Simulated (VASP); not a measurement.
# KRb2ScF6 (Fm-3m) in VASP: further runs

Runs on KRb2ScF6. Level: r2SCAN. Tasks: single point.

Program: VASP 6.6.1. These are calculated values, not measurements. Logs are shortened: lines on timing, memory, paths and dates and some standing lists are left out, and cuts for length are marked.

**1. The cell of the first run**

It takes space group Fm-3m (No. 225, cubic). Conventional cell: a = 9.144 Å, b = 9.144 Å, c = 9.144 Å, α = 90.00°, β = 90.00°, γ = 90.00°. K (site symmetry m-3m) has 6 F at 2.55 Å within 3.4 Å. Rb (site symmetry -43m) has 12 F at 3.24 Å and 4 K at 3.96 Å and 4 Sc at 3.96 Å within 4.3 Å. Within 2.7 Å of Sc (site symmetry m-3m) lie 6 F at 2.02 Å. F (site symmetry 4mm) has 1 Sc at 2.02 Å and 1 K at 2.55 Å within 2.7 Å.

**2. Single point, r2SCAN**

POSCAR reads:

```
KRb2ScF6
1.0
    0.0000000000      4.5721710200      4.5721710200
    4.5721710200      0.0000000000      4.5721710200
    4.5721710200      4.5721710200      0.0000000000
K Rb Sc F
1 2 1 6
Direct
    0.5000000000      0.5000000000      0.5000000000
    0.2500000000      0.2500000000      0.2500000000
    0.7500000000      0.7500000000      0.7500000000
    0.0000000000      0.0000000000      0.0000000000
    0.7788285943      0.2211714057      0.2211714057
    0.2211714057      0.7788285943      0.2211714057
    0.2211714057      0.7788285943      0.7788285943
    0.7788285943      0.2211714057      0.7788285943
    0.2211714057      0.2211714057      0.7788285943
    0.7788285943      0.7788285943      0.2211714057
```

INCAR.step1 reads:

```
PREC = Accurate ; ENCUT = 520
ISMEAR = -1 ; SIGMA = 0.02
LREAL = F ; LASPH = T
NELM = 80 ; NBANDS = 51
GGA = PE ; ALGO = Normal
EDIFF = 1E-4 ; LWAVE = T
LCHARG = F
```

INCAR.step2 reads:

```
PREC = Accurate ; ENCUT = 520
EDIFF = 1E-7 ; ISMEAR = -1
SIGMA = 0.02 ; LREAL = F
LASPH = T ; NELM = 80
ALGO = Normal ; ISIF = 2
LWAVE = F ; LCHARG = F
METAGGA = R2SCAN ; LMIXTAU = T
NBANDS = 51 ; ISTART = 1
```

KPOINTS reads:

```
Automatic mesh
0
Gamma
  6 6 6
```

Potentials or basis: VASP PAW PBE potentials, release 64 (K_sv, Rb_sv, Sc_sv, F).

Started as:

```sh
cat potpaw_PBE.64/K_sv/POTCAR potpaw_PBE.64/Rb_sv/POTCAR potpaw_PBE.64/Sc_sv/POTCAR potpaw_PBE.64/F/POTCAR > POTCAR
cp INCAR.step1 INCAR
mpirun -np 1 vasp_std > vasp.out
cp INCAR.step2 INCAR
mpirun -np 1 vasp_std > vasp.out
```

OUTCAR:

```text
PREC = Accurate
   ENCUT = 520
   EDIFF = 1E-7
   ISMEAR = -1
   LREAL = F
   LASPH = T
   NELM = 80
   ISIF = 2
   METAGGA = R2SCAN
   ISTART = 1

 ion  position               nearest neighbor table
   1  0.500  0.500  0.500-   5 2.55   6 2.55   7 2.55   8 2.55   9 2.55  10 2.55   2 3.96   3 3.96
                             2 3.96   2 3.96   2 3.96   3 3.96   3 3.96   3 3.96
   2  0.250  0.250  0.250-   5 3.24   8 3.24  10 3.24   6 3.24   7 3.24  10 3.24   7 3.24   8 3.24
                             9 3.24   5 3.24   6 3.24   9 3.24   4 3.96   1 3.96   4 3.96   4 3.96
   3  0.750  0.750  0.750-   7 3.24   8 3.24  10 3.24   5 3.24   6 3.24  10 3.24   5 3.24   8 3.24
                             9 3.24   6 3.24   7 3.24   9 3.24   1 3.96   4 3.96   1 3.96   1 3.96
   4  0.000  0.000  0.000-   5 2.02   6 2.02   7 2.02   8 2.02   9 2.02  10 2.02   2 3.96   3 3.96
                             3 3.96   3 3.96   3 3.96   2 3.96   2 3.96   2 3.96
   5  0.779  0.221  0.221-   4 2.02   1 2.55   3 3.24   2 3.24   3 3.24   2 3.24
   6  0.221  0.779  0.221-   4 2.02   1 2.55   3 3.24   2 3.24   3 3.24   2 3.24
   7  0.221  0.779  0.779-   4 2.02   1 2.55   3 3.24   3 3.24   2 3.24   2 3.24
   8  0.779  0.221  0.779-   4 2.02   1 2.55   3 3.24   3 3.24   2 3.24   2 3.24
   9  0.221  0.221  0.779-   4 2.02   1 2.55   3 3.24   2 3.24   3 3.24   2 3.24
  10  0.779  0.779  0.221-   4 2.02   1 2.55   3 3.24   3 3.24   2 3.24   2 3.24

  LATTYP: Found a face centered cubic cell.
 ALAT       =     9.1443420400

  Lattice vectors:

 A1 = (   0.0000000000,   4.5721710200,   4.5721710200)
 A2 = (   4.5721710200,   0.0000000000,   4.5721710200)
 A3 = (   4.5721710200,   4.5721710200,   0.0000000000)

Analysis of symmetry for initial positions (statically):
=====================================================================
 Subroutine PRICEL returns:
 Original cell was already a primitive cell.

 Routine SETGRP: Setting up the symmetry group for a
 face centered cubic supercell.

 Subroutine GETGRP returns: Found 48 space group operations
 (whereof 48 operations were pure point group operations)
 out of a pool of 48 trial point group operations.

The static configuration has the point symmetry O_h .

Analysis of symmetry for dynamics (positions and initial velocities):
=====================================================================
 Subroutine PRICEL returns:
 Original cell was already a primitive cell.

 Routine SETGRP: Setting up the symmetry group for a
 face centered cubic supercell.

 Subroutine GETGRP returns: Found 48 space group operations
 (whereof 48 operations were pure point group operations)
 out of a pool of 48 trial point group operations.

The dynamic configuration has the point symmetry O_h .

 Subroutine INISYM returns: Found 48 space group operations
 (whereof 48 operations are pure point group operations),
 and found     1 'primitive' translations

----------------------------------------------------------------------------------------

                                     Primitive cell

  volume of cell :     191.1602

  direct lattice vectors                    reciprocal lattice vectors
     0.000000000  4.572171020  4.572171020    -0.109357239  0.109357239  0.109357239
     4.572171020  0.000000000  4.572171020     0.109357239 -0.109357239  0.109357239
     4.572171020  4.572171020  0.000000000     0.109357239  0.109357239 -0.109357239

  length of vectors
     6.466026266  6.466026266  6.466026266     0.189412295  0.189412295  0.189412295

  position of ions in fractional coordinates (direct lattice)
     0.500000000  0.500000000  0.500000000
     0.250000000  0.250000000  0.250000000
     0.750000000  0.750000000  0.750000000
     0.000000000  0.000000000  0.000000000
     0.778828594  0.221171406  0.221171406
     0.221171406  0.778828594  0.221171406
     0.221171406  0.778828594  0.778828594
     0.778828594  0.221171406  0.778828594
     0.221171406  0.221171406  0.778828594
     0.778828594  0.778828594  0.221171406

  ion indices of the primitive-cell ions
   primitive index   ion index
                 1           1
                 2           2
                 3           3
                 4           4
                 5           5
                 6           6
                 7           7
                 8           8
                 9           9
                10          10

----------------------------------------------------------------------------------------

 KPOINTS: Automatic mesh

Automatic generation of k-mesh.
 Grid dimensions read from file:
 generate k-points for:    6    6    6

 Generating k-lattice:

  Cartesian coordinates                     Fractional coordinates (reciprocal lattice)
    -0.018226207  0.018226207  0.018226207     0.166666667  0.000000000  0.000000000
     0.018226207 -0.018226207  0.018226207     0.000000000  0.166666667  0.000000000
     0.018226207  0.018226207 -0.018226207     0.000000000  0.000000000  0.166666667

  Length of vectors
     0.031568716  0.031568716  0.031568716

  Shift w.r.t. Gamma in fractional coordinates (k-lattice)
     0.000000000  0.000000000  0.000000000

 Subroutine IBZKPT returns following result:
 ===========================================

 Found     16 irreducible k-points:

 Following reciprocal coordinates:
            Coordinates               Weight
  0.000000  0.000000  0.000000      1.000000
  0.166667  0.000000  0.000000      8.000000
  0.333333  0.000000  0.000000      8.000000
  0.500000  0.000000  0.000000      4.000000
  0.166667  0.166667  0.000000      6.000000
  0.333333  0.166667  0.000000     24.000000
[... 8 lines left out ...]
 -0.333333  0.333333  0.166667     24.000000
 -0.333333  0.500000  0.166667     12.000000
   k-points           NKPTS =     16   k-points in BZ     NKDIM =     16   number of bands    NBANDS=     51
   number of dos      NEDOS =    301   number of ions     NIONS =     10
   total plane-waves  NPLWV = 110592
   dimension x,y,z NGX =    48 NGY =   48 NGZ =   48
   dimension x,y,z NGXF=    96 NGYF=   96 NGZF=   96
   ions per type =               1   2   1   6
   NGX,Y,Z   is equivalent  to a cutoff of  12.34, 12.34, 12.34 a.u.
   NGXF,Y,Z  is equivalent  to a cutoff of  24.68, 24.68, 24.68 a.u.
 SYSTEM =  unknown system
   PREC   = accura    normal or accurate (medium, high low for compatibility)
   ISTART =      1    job   : 0-new  1-cont  2-samecut
   ICHARG =      0    charge: 1-file 2-atom 10-const
   ISPIN  =      1    spin polarized calculation?
   LNONCOLLINEAR =      F non collinear calculations
   LSORBIT =      F    spin-orbit coupling
   LASPH  =      T    aspherical Exc in radial PAW
   ENCUT  =  520.0 eV  38.22 Ry    6.18 a.u.  12.02 12.02 12.02*2*pi/ulx,y,z
   NELM   =     80;   NELMIN=  2; NELMDL=  0     # of ELM steps
   EDIFF  = 0.1E-06   stopping-criterion for ELM
   LREAL  =      F    real-space projection
   EDIFFG = 0.1E-05   stopping-criterion for IOM
   NSW    =      0    number of steps for IOM
   IBRION =     -1    ionic relax: 0-MD 1-quasi-New 2-CG
   NFREE  =      0    steps in history (QN), initial steepest desc. (CG)
   ISIF   =      2    stress and relaxation
   ISYM   =      2    0-nonsym 1-usesym 2-fastsym
   POTIM  = 0.5000    time-step for ionic-motion
   TEBEG  =    0.0;   TEEND  =   0.0 temperature during run
   PSTRESS=    0.0 pullay stress
   NELECT =      80.0000    total number of electrons
   NUPDOWN=      -1.0000    fix difference up-down
   EMIN   =  10.00;   EMAX   =-10.00  energy-range for DOS
   EFERMI =   0.00;   METHOD = LEGACY
   ISMEAR =    -1;   SIGMA  =   0.02  broadening in eV -4-tet -1-fermi 0-gaus
   EFERMI_NEDOS =   21; number of points for ismear=-14 and -15
   IALGO  =     38    algorithm
   IMIX   =      4    mixing-type and parameters
     AMIX     =   0.40;   BMIX     =  1.00
     AMIX_MAG =   1.60;   BMIX_MAG =  1.00
  volume/ion in A,a.u.               =      19.12       129.00
  Fermi-wavevector in a.u.,A,eV,Ry     =   1.224538  2.314042 20.401854  1.499494
  Thomas-Fermi vector in A             =   2.359609
   LORBIT       =      0    0 simple, 1 ext, 2 COOP (PROOUT), +10 PAW based schemes
   METAGGA = R2SCAN    functional components
   LHFCALC =     F    Hartree Fock is set to
   AEXX    =    0.0000 exact exchange contribution
   IVDW    =     0    specifies the selected vdW correction
   LEPSILON=     F    determine dielectric tensor
   LRPA    =     F    only Hartree local field effects (RPA)
 non-spin polarized calculation
  energy-cutoff  :      520.00
  volume of cell :      191.16
 maximum number of plane-waves:      5168
   NGX = 25   NGY = 25   NGZ = 25

 number of electron      79.9999999 magnetization

 Free energy of the ion-electron system (eV)
  ---------------------------------------------------
  ext. energy  EPLUGINS =         0.00000000
  ---------------------------------------------------
  free energy    TOTEN  =       -99.29277100 eV

  energy without entropy =      -99.29277100  energy(sigma->0) =      -99.29277100

 E-fermi :  -2.7686     XC(G=0):  -8.8399

 val. band max:       -3.3924383328   @ k =   0.0000   0.0000   0.0000
 cond. band min:       3.8253895339   @ k =   0.0000   0.0000   0.0000
 fundamental gap:      7.2178278667
 Fermi energy:        -2.7685996504

 k-point     1 :       0.0000    0.0000    0.0000
  band No.  band energies     occupation
      1     -50.6186      2.00000
      2     -29.6016      2.00000
      3     -28.5987      2.00000
      4     -28.5987      2.00000
      5     -28.5987      2.00000
      6     -27.1352      2.00000
[... 43 lines left out ...]
     50       7.1193      0.00000
     51       7.1193      0.00000
[... 808 lines left out ...]
     50       7.6205      0.00000
     51       7.7922      0.00000

------------------------ aborting loop because EDIFF is reached ----------------------------------------

  FORCE on cell =-STRESS in cart. coord.  units (eV):
  Direction    XX          YY          ZZ          XY          YZ          ZX
  --------------------------------------------------------------------------------------
  -------------------------------------------------------------------------------------
  Total       -1.4305426     -1.4305426     -1.4305426      0.0000000     -0.0000000      0.0000000
  in kB      -11.9898564    -11.9898564    -11.9898564      0.0000000     -0.0000000      0.0000000
  external PRESSURE =     -11.9898564 kB  Pullay stress =       0.0000000 kB

 VOLUME and BASIS-vectors are now :
 -----------------------------------------------------------------------------
  energy-cutoff  :      520.00
  volume of cell :      191.16
      direct lattice vectors                 reciprocal lattice vectors
     0.000000000  4.572171020  4.572171020    -0.109357239  0.109357239  0.109357239
     4.572171020  0.000000000  4.572171020     0.109357239 -0.109357239  0.109357239
     4.572171020  4.572171020  0.000000000     0.109357239  0.109357239 -0.109357239

 POSITION                                       TOTAL-FORCE (eV/Angst)
 -----------------------------------------------------------------------------------
      4.57217      4.57217      4.57217        -0.000000      0.000000      0.000000
      2.28609      2.28609      2.28609         0.000000     -0.000000      0.000000
      6.85826      6.85826      6.85826        -0.000000     -0.000000      0.000000
      0.00000      0.00000      0.00000        -0.000000      0.000000     -0.000000
      2.02247      4.57217      4.57217         0.086252      0.000000      0.000000
      4.57217      2.02247      4.57217        -0.000000      0.086252      0.000000
      7.12188      4.57217      4.57217        -0.086252      0.000000      0.000000
      4.57217      7.12188      4.57217        -0.000000     -0.086252      0.000000
      4.57217      4.57217      2.02247        -0.000000      0.000000      0.086252
      4.57217      4.57217      7.12188        -0.000000      0.000000     -0.086252
 -----------------------------------------------------------------------------------
    total drift:                               -0.000000     -0.000000     -0.000000

  FREE ENERGIE OF THE ION-ELECTRON SYSTEM (eV)
  ---------------------------------------------------
  free  energy   TOTEN  =       -99.2927709953 eV

  energy  without entropy=      -99.2927709953  energy(sigma->0) =      -99.29277100
```

Wall time 11 min (1 thread of AMD EPYC 9R14 (Zen 4), shared host); peak memory 0.43 GiB.

What came out:

* Free energy: -99.2928 eV
* Pressure: -1.2 GPa
* Largest force: 0.086 eV/Å
* Band gap on the k mesh: 7.22 eV

Forces in eV/Å, atoms in the order of the input:
```
K    0.000  0.000  0.000
Rb   0.000  0.000  0.000
Rb   0.000  0.000  0.000
Sc   0.000  0.000  0.000
F    0.086  0.000  0.000
F    0.000  0.086  0.000
F   -0.086  0.000  0.000
F    0.000 -0.086  0.000
F    0.000  0.000  0.086
F    0.000  0.000 -0.086
```

Caveat: the PAW data sets were made with another functional, which shifts forces and pressure a little. A k mesh can miss the band edges.

[end of part 1 of 2]
